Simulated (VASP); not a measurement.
# Na2H4Pd (I4/mmm) in VASP: single point with PBE0

Aim: the single point of Na2H4Pd with PBE0.

Everything below comes from runs of VASP 6.6.1. Logs are shortened: lines on timing, memory, paths and dates and some standing lists are left out, and cuts for length are marked.

### Step 1. The structure

The structure is tetragonal, space group I4/mmm (No. 139). The conventional cell has a = 5.273 Å, b = 5.273 Å, c = 6.521 Å, α = 90.00°, β = 90.00°, γ = 90.00°. Around Na (site symmetry -4m2) lie 8 H at 2.49 Å. H (site symmetry m2m) has 1 Pd at 1.64 Å as nearest neighbours. Pd (site symmetry 4/mmm) is surrounded by 4 H at 1.64 Å.

The cell comes from a database or a generator and needn't be the stable form of this composition.

### Step 2. Single point, PBE0

File POSCAR:

```
Na2H4Pd
1.0
   -2.6363528900      2.6363528900      3.2603760537
    2.6363528900     -2.6363528900      3.2603760537
    2.6363528900      2.6363528900     -3.2603760537
Na H Pd
2 4 1
Direct
    0.7500000000      0.2500000000      0.5000000000
    0.2500000000      0.7500000000      0.5000000000
    0.2199713445      0.2199713445      0.4399426889
    0.7800286555      0.7800286555      0.5600573111
    0.2199713445      0.7800286555      0.0000000000
    0.7800286555      0.2199713445      0.0000000000
    0.0000000000      0.0000000000      0.0000000000
```

File INCAR.step1:

```
ALGO = Normal
EDIFF = 1E-5
ENCUT = 520
GGA = PE
ISIF = 2
ISMEAR = 0
LASPH = T
LCHARG = F
LREAL = F
LWAVE = T
NBANDS = 23
NELM = 100
PREC = Accurate
SIGMA = 0.01
```

File INCAR.step2:

```
AEXX = 0.25
ALGO = Normal
EDIFF = 1E-7
ENCUT = 520
GGA = PE
ISIF = 2
ISMEAR = 0
ISTART = 1
LASPH = T
LCHARG = F
LHFCALC = T
LREAL = F
LWAVE = F
NBANDS = 23
NELM = 100
PREC = Accurate
PRECFOCK = Fast
SIGMA = 0.01
```

File KPOINTS:

```
k-points
0
Gamma
  4 4 4
```

Potentials or basis: VASP PAW PBE potentials, release 64 (Na_pv, H, Pd).

Run with:

```
$ cat potpaw_PBE.64/Na_pv/POTCAR potpaw_PBE.64/H/POTCAR potpaw_PBE.64/Pd/POTCAR > POTCAR
$ cp INCAR.step1 INCAR
$ mpirun -np 1 vasp_std > vasp.out
$ cp INCAR.step2 INCAR
$ mpirun -np 1 vasp_std > vasp.out
```

OUTCAR:

```text
AEXX = 0.25
   EDIFF = 1E-7
   ENCUT = 520
   GGA = PE
   ISIF = 2
   ISMEAR = 0
   ISTART = 1
   LASPH = T
   LHFCALC = T
   LREAL = F
   NELM = 100
   PREC = Accurate
   PRECFOCK = Fast

 ion  position               nearest neighbor table
   1  0.750  0.250  0.500-   7 3.10   7 3.10   7 3.10   7 3.10
   2  0.250  0.750  0.500-   7 3.10   7 3.10   7 3.10   7 3.10
   3  0.220  0.220  0.440-   7 1.64
   4  0.780  0.780  0.560-   7 1.64
   5  0.220  0.780  0.000-   7 1.64
   6  0.780  0.220  0.000-   7 1.64
   7  0.000  0.000  0.000-   3 1.64   4 1.64   5 1.64   6 1.64   1 3.10   2 3.10   1 3.10   2 3.10
                             1 3.10   2 3.10   1 3.10   2 3.10

  LATTYP: Found a body centered tetragonal cell.
 ALAT       =     5.2727057800
 C/A-ratio  =     1.2366994062

  Lattice vectors:

 A1 = (  -2.6363528900,   2.6363528900,   3.2603760537)
 A2 = (   2.6363528900,  -2.6363528900,   3.2603760537)
 A3 = (   2.6363528900,   2.6363528900,  -3.2603760537)

Analysis of symmetry for initial positions (statically):
=====================================================================
 Subroutine PRICEL returns:
 Original cell was already a primitive cell.

 Routine SETGRP: Setting up the symmetry group for a
 body centered tetragonal supercell.

 Subroutine GETGRP returns: Found 16 space group operations
 (whereof 16 operations were pure point group operations)
 out of a pool of 16 trial point group operations.

The static configuration has the point symmetry D_4h.

Analysis of symmetry for dynamics (positions and initial velocities):
=====================================================================
 Subroutine PRICEL returns:
 Original cell was already a primitive cell.

 Routine SETGRP: Setting up the symmetry group for a
 body centered tetragonal supercell.

 Subroutine GETGRP returns: Found 16 space group operations
 (whereof 16 operations were pure point group operations)
 out of a pool of 16 trial point group operations.

The dynamic configuration has the point symmetry D_4h.

 Subroutine INISYM returns: Found 16 space group operations
 (whereof 16 operations are pure point group operations),
 and found     1 'primitive' translations

----------------------------------------------------------------------------------------

                                     Primitive cell

  volume of cell :      90.6431

  direct lattice vectors                    reciprocal lattice vectors
    -2.636352890  2.636352890  3.260376054     0.000000000  0.189655945  0.153356543
     2.636352890 -2.636352890  3.260376054     0.189655945  0.000000000  0.153356543
     2.636352890  2.636352890 -3.260376054     0.189655945  0.189655945  0.000000000

  length of vectors
     4.952854241  4.952854241  4.952854241     0.243900814  0.243900814  0.268214010

  position of ions in fractional coordinates (direct lattice)
     0.750000000  0.250000000  0.500000000
     0.250000000  0.750000000  0.500000000
     0.219971345  0.219971345  0.439942689
     0.780028655  0.780028655  0.560057311
     0.219971345  0.780028655  0.000000000
     0.780028655  0.219971345  0.000000000
     0.000000000  0.000000000  0.000000000

  ion indices of the primitive-cell ions
   primitive index   ion index
                 1           1
                 2           2
                 3           3
                 4           4
                 5           5
                 6           6
                 7           7

----------------------------------------------------------------------------------------

 KPOINTS: k-points

Automatic generation of k-mesh.
 Grid dimensions read from file:
 generate k-points for:    4    4    4

 Generating k-lattice:

  Cartesian coordinates                     Fractional coordinates (reciprocal lattice)
     0.000000000  0.047413986  0.038339136     0.250000000  0.000000000  0.000000000
     0.047413986  0.000000000  0.038339136     0.000000000  0.250000000  0.000000000
     0.047413986  0.047413986  0.000000000     0.000000000  0.000000000  0.250000000

  Length of vectors
     0.060975203  0.060975203  0.067053503

  Shift w.r.t. Gamma in fractional coordinates (k-lattice)
     0.000000000  0.000000000  0.000000000

 Subroutine IBZKPT returns following result:
 ===========================================

 Found     13 irreducible k-points:

 Following reciprocal coordinates:
            Coordinates               Weight
  0.000000  0.000000  0.000000      1.000000
  0.250000 -0.000000  0.000000      8.000000
  0.500000 -0.000000  0.000000      4.000000
  0.250000  0.250000  0.000000      8.000000
  0.500000  0.250000  0.000000     16.000000
 -0.250000  0.250000  0.000000      4.000000
  0.500000  0.500000  0.000000      2.000000
  0.250000  0.250000  0.250000      2.000000
 -0.250000  0.250000  0.250000      4.000000
  0.500000  0.500000  0.250000      4.000000
 -0.250000  0.500000  0.250000      8.000000
 -0.250000 -0.250000  0.250000      2.000000
  0.500000  0.500000  0.500000      1.000000
   k-points           NKPTS =     13   k-points in BZ     NKDIM =     64   number of bands    NBANDS=     23
   number of dos      NEDOS =    301   number of ions     NIONS =      7
   total plane-waves  NPLWV =  64000
   dimension x,y,z NGX =    40 NGY =   40 NGZ =   40
   dimension x,y,z NGXF=    80 NGYF=   80 NGZF=   80
   ions per type =               2   4   1
   NGX,Y,Z   is equivalent  to a cutoff of  13.43, 13.43, 13.43 a.u.
   NGXF,Y,Z  is equivalent  to a cutoff of  26.85, 26.85, 26.85 a.u.
 SYSTEM =  unknown system
   PREC   = accura    normal or accurate (medium, high low for compatibility)
   ISTART =      1    job   : 0-new  1-cont  2-samecut
   ICHARG =      0    charge: 1-file 2-atom 10-const
   ISPIN  =      1    spin polarized calculation?
   LNONCOLLINEAR =      F non collinear calculations
   LSORBIT =      F    spin-orbit coupling
   LASPH  =      T    aspherical Exc in radial PAW
   ENCUT  =  520.0 eV  38.22 Ry    6.18 a.u.   9.21  9.21  9.21*2*pi/ulx,y,z
   NELM   =    100;   NELMIN=  2; NELMDL=  0     # of ELM steps
   EDIFF  = 0.1E-06   stopping-criterion for ELM
   LREAL  =      F    real-space projection
   EDIFFG = 0.1E-05   stopping-criterion for IOM
   NSW    =      0    number of steps for IOM
   IBRION =     -1    ionic relax: 0-MD 1-quasi-New 2-CG
   NFREE  =      0    steps in history (QN), initial steepest desc. (CG)
   ISIF   =      2    stress and relaxation
   ISYM   =      3    0-nonsym 1-usesym 2-fastsym
   POTIM  = 0.5000    time-step for ionic-motion
   TEBEG  =    0.0;   TEEND  =   0.0 temperature during run
   PSTRESS=    0.0 pullay stress
   NELECT =      28.0000    total number of electrons
   NUPDOWN=      -1.0000    fix difference up-down
   EMIN   =  10.00;   EMAX   =-10.00  energy-range for DOS
   EFERMI =   0.00;   METHOD = LEGACY
   ISMEAR =     0;   SIGMA  =   0.01  broadening in eV -4-tet -1-fermi 0-gaus
   EFERMI_NEDOS =   21; number of points for ismear=-14 and -15
   IALGO  =     38    algorithm
   IMIX   =      1    mixing-type and parameters
     AMIX     =   0.40;   BMIX     =  1.00
     AMIX_MAG =   1.60;   BMIX_MAG =  1.00
  volume/ion in A,a.u.               =      12.95        87.38
  Fermi-wavevector in a.u.,A,eV,Ry     =   1.106664  2.091292 16.663136  1.224706
  Thomas-Fermi vector in A             =   2.243168
   LORBIT       =      0    0 simple, 1 ext, 2 COOP (PROOUT), +10 PAW based schemes
   GGA     = PE    functional components
   LHFCALC =     T    Hartree Fock is set to
   PRECFOCK=fast      Normal, Fast or Accurate (Low or Medium for compatibility)
   ENCUT4O =  -1.0   cutoff for four orbital integrals eV
   NKREDX  =     1    reduce k-point grid by
   NKREDY  =     1    reduce k-point grid by
   NKREDZ  =     1    reduce k-point grid by
   AEXX    =    0.2500 exact exchange contribution
   HFSCREEN=    0.0000 screening length (either q_TF or 0.3 A-1)
   HFSCREENC=   0.0000 screening length for correlation (either q_TF or 0.3 A-1)
   ENCUTFOCK=  -1.0 apply spherical cutoff to Coloumb kernel
   IVDW    =     0    specifies the selected vdW correction
   LEPSILON=     F    determine dielectric tensor
   LRPA    =     F    only Hartree local field effects (RPA)
 non-spin polarized calculation
 Gauss-broadening in eV      SIGMA  =   0.01
  energy-cutoff  :      520.00
  volume of cell :       90.64
 maximum number of plane-waves:      2452
 NGX is ok and might be reduce to    40
  NGX = 24; NGY = 24; NGZ = 24

 number of electron      27.9999999 magnetization

 Free energy of the ion-electron system (eV)
  ---------------------------------------------------
  ext. energy  EPLUGINS =         0.00000000
  ---------------------------------------------------
  free energy    TOTEN  =       -28.33745440 eV

  energy without entropy =      -28.33745440  energy(sigma->0) =      -28.33745440

 E-fermi :  -1.5090     XC(G=0):  -6.4756

 val. band max:       -1.6076793568   @ k =   0.5000   0.5000   0.5000
 cond. band min:       2.5700215225   @ k =   0.5000   0.5000   0.5000
 fundamental gap:      4.1777008793
 Fermi energy:        -1.5090397739

 k-point     1 :       0.0000    0.0000    0.0000
  band No.  band energies     occupation
      1     -25.7825      2.00000
      2     -25.7587      2.00000
      3     -25.7587      2.00000
      4     -25.7496      2.00000
      5     -25.7496      2.00000
      6     -25.7175      2.00000
[... 15 lines left out ...]
     22       9.3454      0.00000
     23      11.1135      0.00000

 k-point     2 :       0.2500   -0.0000    0.0000
  band No.  band energies     occupation
      1     -25.7737      2.00000
      2     -25.7578      2.00000
      3     -25.7578      2.00000
      4     -25.7518      2.00000
      5     -25.7514      2.00000
      6     -25.7279      2.00000
[... 15 lines left out ...]
     22      11.0105      0.00000
     23      11.1682      0.00000
[... 258 lines left out ...]
     22      10.6519      0.00000
     23      12.4490      0.00000

 k-point    13 :       0.5000    0.5000    0.5000
  band No.  band energies     occupation
      1     -25.7921      2.00000
      2     -25.7696      2.00000
      3     -25.7696      2.00000
      4     -25.7423      2.00000
      5     -25.7423      2.00000
      6     -25.7146      2.00000
[... 15 lines left out ...]
     22      13.4469      0.00000
     23      13.4469      0.00000

------------------------ aborting loop because EDIFF is reached ----------------------------------------

  FORCE on cell =-STRESS in cart. coord.  units (eV):
  Direction    XX          YY          ZZ          XY          YZ          ZX
  --------------------------------------------------------------------------------------
  -------------------------------------------------------------------------------------
  Total        0.2593264      0.2593264      0.1380393      0.0000000      0.0000000      0.0000000
  in kB        4.5837674      4.5837674      2.4399365      0.0000000      0.0000000      0.0000000
  external PRESSURE =       3.8691571 kB  Pullay stress =       0.0000000 kB

 VOLUME and BASIS-vectors are now :
 -----------------------------------------------------------------------------
  energy-cutoff  :      520.00
  volume of cell :       90.64
      direct lattice vectors                 reciprocal lattice vectors
    -2.636352890  2.636352890  3.260376054     0.000000000  0.189655945  0.153356543
     2.636352890 -2.636352890  3.260376054     0.189655945  0.000000000  0.153356543
     2.636352890  2.636352890 -3.260376054     0.189655945  0.189655945  0.000000000

 POSITION                                       TOTAL-FORCE (eV/Angst)
 -----------------------------------------------------------------------------------
     -0.00000      2.63635      1.63019        -0.000000      0.000000      0.000000
      2.63635     -0.00000      1.63019         0.000000     -0.000000      0.000000
      1.15984      1.15984      0.00000        -0.001014     -0.001014     -0.000000
      1.47651      1.47651      3.26038         0.001014      0.001014      0.000000
      1.47651     -1.47651      3.26038         0.001014     -0.001014      0.000000
     -1.47651      1.47651      3.26038        -0.001014      0.001014      0.000000
      0.00000      0.00000      0.00000         0.000000      0.000000      0.000000
 -----------------------------------------------------------------------------------
    total drift:                                0.000000      0.000000      0.000000

  FREE ENERGIE OF THE ION-ELECTRON SYSTEM (eV)
  ---------------------------------------------------
  free  energy   TOTEN  =       -28.3374543980 eV

  energy  without entropy=      -28.3374543980  energy(sigma->0) =      -28.33745440
```

It took 34 min on 1 thread of Intel Xeon Platinum 8259CL at 2.50GHz (Skylake/Cascade Lake), shared host; peak memory 0.26 GiB.

What came out:

| Quantity | Value |
| --- | --- |
| Free energy | -28.3375 eV |
| Pressure | 0.4 GPa |
| Band gap on the k mesh | 4.18 eV, direct |

Caveat: the k mesh is coarse (spacing up to 0.42 Å⁻¹), so the values aren't converged, least of all with exact exchange; the PAW data sets were made with another functional, which shifts forces and pressure a little. A k mesh can miss the band edges.
